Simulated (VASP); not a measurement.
# LaP in VASP 6.6.1, single-point calculation

INCAR

```
PREC = Accurate
ISYM = 0
ISMEAR = -1
ENCUT = 520
IBRION = -1
LASPH = .TRUE.
LWAVE = .FALSE.
NSW = 0
NELM = 57
SIGMA = 0.02
GGA = PE
EDIFF = 1E-7
LREAL = .FALSE.
LCHARG = .FALSE.
ISIF = 2
NBANDS = 15
```

KPOINTS

```
KPOINTS created by Atomic Simulation Environment
0
Gamma
3 3 3
0 0 0
```

POSCAR

```
La P
 1.0000000000000000
     0.0000000000000000    3.0374387733999999    3.0374387733999999
     3.2120915027999999    0.0000000000000000    3.0374387733999999
     3.2120915027999999    3.0374387733999999    0.0000000000000000
 La  P
   1   1
Cartesian
  0.0000000000000000  0.0000000000000000  0.0000000000000000
  3.2120915027999999  3.0374387733999995  3.0374387733999995
```

The recommended PBE PAW datasets give the neutral cell 16 valence electrons.

Command

```
mpirun -np 1 vasp_std
```

OSZICAR

```
N       E                     dE             d eps       ncg     rms          rms(c)
DAV:   1     0.131911109638E+03    0.13191E+03   -0.57794E+03   428   0.134E+03
DAV:   2    -0.168713197148E+00   -0.13208E+03   -0.12075E+03   532   0.193E+02
DAV:   3    -0.130941626168E+02   -0.12925E+02   -0.12556E+02   609   0.104E+02
DAV:   4    -0.136209206431E+02   -0.52676E+00   -0.52537E+00   766   0.161E+01
DAV:   5    -0.136373648516E+02   -0.16444E-01   -0.16433E-01   564   0.269E+00    0.407E+00
DAV:   6    -0.131965526014E+02    0.44081E+00   -0.19310E+00   721   0.597E+00    0.282E+00
DAV:   7    -0.131906436753E+02    0.59089E-02   -0.12756E-01   728   0.244E+00    0.140E+00
DAV:   8    -0.132036170996E+02   -0.12973E-01   -0.44750E-02   664   0.207E+00    0.329E-01
DAV:   9    -0.132047977664E+02   -0.11807E-02   -0.10735E-02   754   0.117E+00    0.221E-01
DAV:  10    -0.132045702464E+02    0.22752E-03   -0.87272E-04   735   0.219E-01    0.966E-02
DAV:  11    -0.132045763853E+02   -0.61388E-05   -0.19509E-04   776   0.996E-02    0.207E-02
DAV:  12    -0.132045735982E+02    0.27871E-05   -0.19698E-05   724   0.318E-02    0.702E-03
DAV:  13    -0.132045739208E+02   -0.32264E-06   -0.18936E-06   737   0.109E-02    0.293E-03
DAV:  14    -0.132045739086E+02    0.12232E-07   -0.42991E-07   682   0.680E-03
   1 F= -.13204574E+02 E0= -.13204235E+02  d E =-.677697E-03
```

Standard output (part)

```
POSCAR found type information on POSCAR LaP
 POSCAR found :  2 types and       2 ions
 LDA part: xc-table for (Slater+PW92), standard interpolation
 POSCAR, INCAR and KPOINTS ok, starting setup
 WAVECAR not read
 entering main loop
```

From OUTCAR

```
k-points           NKPTS =     14   k-points in BZ     NKDIM =     14   number of bands    NBANDS=     15

   NELECT =      16.0000    total number of electrons

   dimension x,y,z NGX =    32 NGY =   36 NGZ =   36
   dimension x,y,z NGXF=    64 NGYF=   72 NGZF=   72

  energy-cutoff  :      520.00
  volume of cell :       59.27
      direct lattice vectors                 reciprocal lattice vectors
     0.000000000  3.037438773  3.037438773    -0.155661817  0.164612372  0.164612372
     3.212091503  0.000000000  3.037438773     0.155661817 -0.164612372  0.164612372
     3.212091503  3.037438773  0.000000000     0.155661817  0.164612372 -0.164612372

 k-points in reciprocal lattice and weights: KPOINTS created by Atomic Simulation Env
   0.00000000  0.00000000  0.00000000       0.037
   0.33333333  0.00000000  0.00000000       0.074
   0.00000000 -0.33333333  0.00000000       0.074
  -0.33333333 -0.33333333 -0.33333333       0.074
   0.00000000  0.00000000 -0.33333333       0.074
   0.33333333  0.33333333  0.00000000       0.074
   0.33333333  0.00000000  0.33333333       0.074
  -0.33333333  0.33333333 -0.00000000       0.074
   ...

 E-fermi :   6.0464

 k-point     1 :       0.0000    0.0000    0.0000
  band No.  band energies     occupation
      1     -26.2518      2.00000
      2      -9.8137      2.00000
      3      -9.7916      2.00000
      4      -9.7916      2.00000
      5      -3.1503      2.00000
      6       5.8420      1.99993
      7       5.9715      1.95385
      8       5.9715      1.95384
      9       7.2988      0.00000
     10       7.7183      0.00000
     11       7.7183      0.00000
     12       8.0203      0.00000
     13       8.2895      0.00000
     14       8.4696      0.00000
     15       8.7410      0.00000

 k-point     2 :       0.3333    0.0000    0.0000
  band No.  band energies     occupation
      1     -26.2274      2.00000
      2     -10.1820      2.00000
      3      -9.8515      2.00000
      4      -9.8061      2.00000
      5      -2.2487      2.00000
      6       3.5386      2.00000
      7       4.5581      2.00000
      8       4.5832      2.00000
      9       7.8735      0.00000
     10       8.2725      0.00000
     11       8.3325      0.00000
     12       8.5878      0.00000
     13       8.6478      0.00000
     14       8.6761      0.00000
     15       8.7619      0.00000

 k-point     3 :       0.0000   -0.3333    0.0000
  band No.  band energies     occupation
      1     -26.2274      2.00000
      2     -10.1820      2.00000
      3      -9.8515      2.00000
      4      -9.8061      2.00000
      5      -2.2487      2.00000
      6       3.5386      2.00000
      7       4.5581      2.00000
      8       4.5832      2.00000
      9       7.8735      0.00000
     10       8.2725      0.00000
     11       8.3325      0.00000
     12       8.5878      0.00000
     13       8.6478      0.00000
     14       8.6761      0.00000
     15       8.7619      0.00000

 ...

  Total       -2.2064640     -0.4380198     -0.4379917     -0.0000017     -0.0000337      0.0000099
  in kB      -59.6450582    -11.8405348    -11.8397761     -0.0000457     -0.0009121      0.0002669
  external PRESSURE =     -27.7751230 kB  Pullay stress =       0.0000000 kB

 POSITION                                       TOTAL-FORCE (eV/Angst)
 -----------------------------------------------------------------------------------
      0.00000      0.00000      0.00000         0.000000      0.000000      0.000001
      3.21209      3.03744      3.03744        -0.000000     -0.000000     -0.000001
 -----------------------------------------------------------------------------------
    total drift:                               -0.000003      0.000005     -0.000001

  FREE ENERGIE OF THE ION-ELECTRON SYSTEM (eV)
  ---------------------------------------------------
  free  energy   TOTEN  =       -13.2045739086 eV

  energy  without entropy=      -13.2038962118  energy(sigma->0) =      -13.20423506
```

It converged. Results: gap between bands v and c on the k mesh 0.15 eV; least direct gap on the k mesh 0.42 eV; pressure -2.8 GPa. Band v is the last that the valence electrons fill when counted band by band, and c is the next.

These settings aren't sound, so the numbers aren't properties of the crystal.

On sound settings PBE gives a gap of -0.04 eV on its mesh and a pressure of -3.9 GPa for the intended cell.

The run took about 17 s on one core of a shared host (Intel Xeon Platinum 8488C) and held 0.2 GiB at most.
